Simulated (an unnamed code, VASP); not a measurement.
# Cross-check of TlBr between VASP and the unnamed code, part 2 of 2

Wanted: the spread between two codes on one cell, functional and k mesh.  The cell comes out of the VASP series on this material, whose earlier steps may have relaxed, scaled or displaced it; both programs get it as it stands.

VASP 6.6.1 and the unnamed code.

So far: The structure; VASP: zone-centre phonons, LDA.

### 3. The unnamed code: zone-centre phonons, LDA

Level of this step: the unnamed code beside VASP: Kohn-Sham DFT, plane waves, LDA (unnamed code).

The unnamed code runs on its default PAW (the set named soft_2) files.

The same cell, functional (in two slightly different forms) and mesh now go to the unnamed code, which takes its cutoff from its data sets.

File input.yaml:

```yaml
crystal:
  lattice:
    - [0.0, 3.342042, 3.342042]
    - [3.342042, 0.0, 3.342042]
    - [3.342042, 3.342042, 0.0]
  atoms:
    - { symbol: Tl, position: [0.0, 0.0, 0.0] }
    - { symbol: Br, position: [0.5, 0.5, 0.5] }
hamiltonian:
  xc: lda
  pseudopotentials: { kind: paw }
kpoints:
  mp_grid: { grid: [10, 10, 10] }
scf:
  occupations: { method: fixed }
phonons:
  method: dfpt
  qpoints: [[0, 0, 0]]
  dielectric: true
  rigid_motions: translations
```

Launch:

```
$ dft run input.yaml --threads 4 --pin off --max-ram 9216MiB --backend cpu --events-out ev --progress --plain --runs-dir out
```

Numbers of over 12 decimals in the logs are rounded to 6 here.

Output:

```text
Engine: dft, aarch64-unknown-linux-gnu
Pseudopotentials: kind: paw
Pseudopotential: Tl, paw, valence charge 13, recommended cutoff 420 eV (normal), Tl.paw
Pseudopotential: Br, paw, valence charge 7, recommended cutoff 420 eV (normal), Br.paw
Functional definition: SPW92
  exchange = slater_x
  correlation = pw_c
Crystal: 2 atoms, lattice volume = 74.656 Å³
Basis set: ecut = 420 eV, 1459 PW (Γ), exchange–correlation on 64×64×64 points (8 copies of the dense FFT grid, shifted against one another)
Bands: 14, of which v1, the nominal top of the filled ones, is band 10 counted from 1 (9 counted from 0)
Symmetry: 48 space group operations
k-points: 102 of 1000 (irreducible under 8 space group operations, time reversal used)
Non-local potential: Tl, projectors of the file, l = 0: 2, l = 1: 2, l = 2: 2, l = 3: 1
Non-local potential: Br, projectors of the file, l = 0: 2, l = 1: 2, l = 2: 2
PAW form: soft (Blöchl's): semilocal exchange-correlation on the pseudo side does not see the compensation charge
PAW frozen core: Tl, regenerated for the run's functional, and the local potential with it (the file was generated under x = pbe(κ = 0.804, μ = 0.219515), c = pbe(β = 0.066725))
PAW frozen core: Br, regenerated for the run's functional, and the local potential with it (the file was generated under x = pbe(κ = 0.804, μ = 0.219515), c = pbe(β = 0.066725))
PAW one-centre angular grid: Tl, 590 points (default); XC on 64 Gauss nodes
PAW one-centre angular grid: Br, 110 points (default); XC on 64 Gauss nodes
Initial density: superposition of atomic densities (neutral atoms: chi_scale 0, normalization atom), corrected by the library's trained network
Initial wavefunctions: pseudopotential atomic-orbital guess
Functional: x = slater, c = lda
SCF iter   1: F=—  HF=-13841.825278 eV  |F-HF|=—  |Δ(HF+E_count)|=         —  Δρ=4.01e-3  dr2=1.15e-2  ethr=1.77e-3  ⟨swp⟩=5.0  Hψ=6612  notcnv=0  defer=122
preconditioner: auto → none  [insulator: Δε(μ)=1.905 eV  Ē_g=12.424 eV  n_scr=14 (ndim 8)  ℏωp=19.2 eV  f_vac=0.061  ε∞_Penn≈3.4]
SCF iter   2: F=—  HF=-13841.819444 eV  |F-HF|=—  |Δ(HF+E_count)|=   5.83e-3  Δρ=1.51e-3  dr2=1.21e-3  ethr=5.74e-5  ⟨swp⟩=2.0  Hψ=3405  notcnv=0  defer=188
SCF iter   3: F=—  HF=-13841.819100 eV  |F-HF|=—  |Δ(HF+E_count)|=   3.44e-4  Δρ=3.74e-4  dr2=6.81e-5  ethr=6.06e-6  ⟨swp⟩=2.0  Hψ=1639  notcnv=0  defer=188
SCF iter   4: F=—  HF=-13841.819087 eV  |F-HF|=—  |Δ(HF+E_count)|=   1.33e-5  Δρ=8.00e-5  dr2=8.60e-6  ethr=3.40e-7  ⟨swp⟩=2.0  Hψ=2448  notcnv=0  defer=76
SCF iter   5: F=—  HF=-13841.819083 eV  |F-HF|=—  |Δ(HF+E_count)|=   3.22e-6  Δρ=2.12e-5  dr2=1.58e-7  ethr=4.30e-8  ⟨swp⟩=2.9  Hψ=2415  notcnv=0  defer=23
SCF iter   6: F=—  HF=-13841.819084 eV  |F-HF|=—  |Δ(HF+E_count)|=   3.99e-7  Δρ=4.45e-6  dr2=1.43e-8  ethr=7.89e-10  ⟨swp⟩=2.1  Hψ=2346  notcnv=0  defer=16
SCF iter   7: F=—  HF=-13841.819084 eV  |F-HF|=—  |Δ(HF+E_count)|=   5.25e-9  Δρ=8.73e-7  dr2=1.46e-10  ethr=7.15e-11  ⟨swp⟩=2.2  Hψ=2366  notcnv=0  defer=16
SCF iter   8: F=-13841.819084 eV  HF=-13841.819084 eV  |F-HF|=2.00e-11  |Δ(HF+E_count)|=  2.91e-11  Δρ=1.73e-7  dr2=3.65e-11  ethr=1.00e-12  ⟨swp⟩=7.9  Hψ=8951  notcnv=0
SCF 1 converged in 8 iterations: F = -13841.819084 eV  dr2 = 3.65e-11
  greatest PAW one-centre occupation: 0.967 electrons in one spin orbital (limit 2), on the Tl atom at site 0 (counted from 0), in its partial waves of l = 2
NSCF: frozen V_eff on 2 k-points
DFPT response loops at Γ: preconditioner auto → none (the input reference at scf.mixing.eps_inf says where Resta's filter doesn't serve); β = 0.50; Broyden in place of MSR1
── the response to a field inside a basis, on 10×10×10 k-points: an SCF that follows is theirs, and a resumed run solves both again ──
Bands: 11, of which v1, the nominal top of the filled ones, is band 10 counted from 1 (9 counted from 0)
k-points: 110 of 1000 (irreducible under 12 space group operations)
Initial density: handed on by an earlier stage of this run
Initial wavefunctions: pseudopotential atomic-orbital guess (no wavefunctions were taken with the density)
Eigensolver: Dense (110 Hₖ)
SCF iter   1: F=—  HF=-13841.817793 eV  |F-HF|=—  |Δ(HF+E_count)|=         —  Δρ=3.43e-5  dr2=2.13e-7  ethr=1.00e-1
preconditioner: auto → none  [insulator: Δε(μ)=2.087 eV  Ē_g=10.657 eV  n_scr=14 (ndim 8)  ℏωp=19.2 eV  f_vac=0.054  ε∞_Penn≈4.3]
SCF iter   2: F=-13841.817793 eV  HF=-13841.817793 eV  |F-HF|=1.15e-7  |Δ(HF+E_count)|=   3.11e-7  Δρ=1.67e-5  dr2=5.21e-8  ethr=1.06e-9
SCF 1 converged in 2 iterations: F = -13841.817793 eV  dr2 = 5.21e-8
DFPT response loops at Γ: mixed as the last ones told, above
SCF converged after 8 iterations
Free energy (F): -13841.819084 eV
Harris-Foulkes:  -13841.819084 eV  (|F-HF|=2.00e-11)
Internal energy: -13841.819084 eV  (E = F + TS)
E sigma→0 (E₀):  -13841.819084 eV
Fermi energy:    3.298936 eV
--- Per-component energies (eV) ---
  E_band       = -79.431437
  E_kinetic    = 463.859858
  E_local      = -1379.639799  (includes V_loc(G=0)·N_el)
  E_nonlocal   = 393.700083
  E_hartree    = 486.523156
  E_xc         = -489.347059
  E_vxc        = -246.676435  (∫ρ·V_xc dr)
  E_paw        = -12026.725253  (= ΣΔE_a)
  E_vpaw       = -283.721663  (= ΣTr[D̂ρ^β])
  E_aug_tail   = 0.000034  (compensation charges beyond the density's cutoff)
  E_ewald      = -1290.255053
  E_core_change = 0.064950  (= ΣΔE_core)
  E_smearing   = -0.000000  (= −TS)
  E_closure    = 0.000000  (closes the sum)
  Σ components = -13841.819084   (vs F -13841.819084, Δ=0.00e0)
--- Band table (eV; the first three rows and the last of 102) ---
  k-point 0: bands = [... 6 lower, -1.0196, 1.7269, 1.7269, 1.7269, 9.3407, 9.3407, 9.3407, 11.3017]
  k-point 1: bands = [... 6 lower, -1.1321, 1.7405, 1.7405, 1.8767, 8.5682, 9.0274, 9.0274, 11.1266]
  k-point 2: bands = [... 6 lower, -1.3885, 1.7778, 1.7778, 2.2442, 7.3767, 8.4111, 8.4111, 10.9792]
  k-point 101: bands = [... 6 lower, -1.1326, 0.6015, 0.8667, 2.3502, 7.2157, 8.2019, 8.2071, 11.3156]
--- Phonons (Γ-DFPT): 2 representative perturbations + reference, on 102 of 1000 k-points (Σ response iterations 6) ---
  k mesh reduced under 8 symmetry operations, with k and −k counted as one. Each operation leaves every solved perturbation unchanged. A smaller set is not considered because the run solves the response to a homogeneous field
  ASR residual: 1.859e-4 → 0.000e0 eV/Å²; symmetrization residual: 7.617e-6 eV/Å²
  ASR residual per site (eV/Å²): 1.86e-4 1.51e-4
  Γ frequencies (cm⁻¹): 0.00 0.00 0.00 37.92 37.92 37.92
  ε∞ (high-frequency dielectric tensor):
        5.090861     0.000000    -0.000000
        0.000000     5.090861    -0.000000
       -0.000000    -0.000000     5.090861
  ε⁰ (static dielectric tensor: ions relaxed, cell fixed):
       33.879437    -0.000000     0.000000
       -0.000000    33.879437    -0.000000
        0.000000    -0.000000    33.879437
  ε⁰ − ε∞ (ionic part):
       28.788576    -0.000000     0.000000
       -0.000000    28.788576    -0.000000
        0.000000    -0.000000    28.788576
  softest optical mode at Γ: 37.92 cm⁻¹; the repairs (sum rule, projections) moved no ω² at Γ by more than (0.82 cm⁻¹)²
  Born effective charges Z* (e; rows j = field, columns β = displacement):
    site 0:
         1.89948    0.00000    0.00000
        -0.00000    1.89948   -0.00000
         0.00000   -0.00000    1.89948
    site 1:
        -1.89948   -0.00000   -0.00000
         0.00000   -1.89948    0.00000
        -0.00000    0.00000   -1.89948
  Z* charge neutrality: 5.987e-4 e pre-enforcement
  solved inside a basis spanned on kpoints, on 10×10×10 k-points, its susceptibility summed on 14×14×14: ε∞ is read to err by 1.4e-2, Z* by 1.4e-2 e (field_mesh: kpoints solves on kpoints); Z* is corrected for what the basis lacks
  optical modes at Γ without the LO–TO term, one row a degenerate level:
      ω (cm⁻¹)  modes    IR ((D/Å)²/amu)
         37.92      3             4.3471
  optical modes at Γ + LO–TO along q̂ = [1.0000, 0.0000, 0.0000]:
      ω (cm⁻¹)  modes    IR ((D/Å)²/amu)
         37.92      2             2.8981
         97.82      1             1.4490
  optical modes at Γ + LO–TO along q̂ = [0.0000, 1.0000, 0.0000]:
      ω (cm⁻¹)  modes    IR ((D/Å)²/amu)
         37.92      2             2.8981
         97.82      1             1.4490
  optical modes at Γ + LO–TO along q̂ = [0.0000, 0.0000, 1.0000]:
      ω (cm⁻¹)  modes    IR ((D/Å)²/amu)
         37.92      2             2.8981
         97.82      1             1.4490
--- Phonons (arbitrary-q DFPT): 1 explicit q-point ---
  q = [0, 0, 0] (of the zone-centre solve; hermiticity 5.01e-5, symmetrization 2.03e-12): -0.00 -0.00 0.00 37.92 37.92 37.92
  sum rule: each row above includes the acoustic sum rule's correction from the zone centre's row sums; it moved no ω² by more than (0.72 cm⁻¹)²
```

The job ended after 25 s (4 threads of Arm Neoverse V1, shared host; peak memory 0.7 GiB; 95 s of CPU time).

In the SCF lines HF is the Harris–Foulkes energy and dr2 the Hartree energy of the density residual, in eV; the loop may stop once dr2 is under the threshold and the program's other checks hold. Hψ counts applications of the Hamiltonian.

### 4. Side by side

Known differences besides the PAW data sets themselves: the two LDA forms differ slightly; the cutoff is 420 eV in the unnamed code and 400 eV in VASP; the unnamed code makes its cores anew for this functional, VASP keeps those of its LDA data sets. Total energies have different zeros and are not compared.

Both answers:

```tsv
quantity	unnamed code	VASP	difference
ε∞ xx	5.09	5.12	-0.50 %
ε∞ yy	5.09	5.12	-0.50 %
ε∞ zz	5.09	5.12	-0.50 %
Born charge of Tl1 (mean of the diagonal) (e)	1.90	1.90	0.00
Born charge of Br2 (mean of the diagonal) (e)	-1.90	-1.90	0.00
mode 4 to 6 (cm⁻¹)	37.9	39.9	-2.0
```

### 5. Summary of results

| Quantity | Value |
| --- | --- |
| difference in mode 4 to 6 (zone-centre phonons, LDA) | -2.0 cm⁻¹ |

The difference in mode 4 to 6 is -2.0 cm⁻¹ (zone-centre phonons, LDA). Differences of this kind measure data sets and numerical settings, not the functional's error against experiment.

[Lines on the potential files, build, host, timing and source positions are cut from VASP's logs without a mark.]

[Logs are printed without paths, hosts, clocks, repeated set-up lines and the standing remarks that a program may print on its own settings, such as how far it seeks lower states.]

[Hosts, paths, dates, database ids (printed as entryN), source tags and the programs' standing remarks are cut or masked in the printed files.]
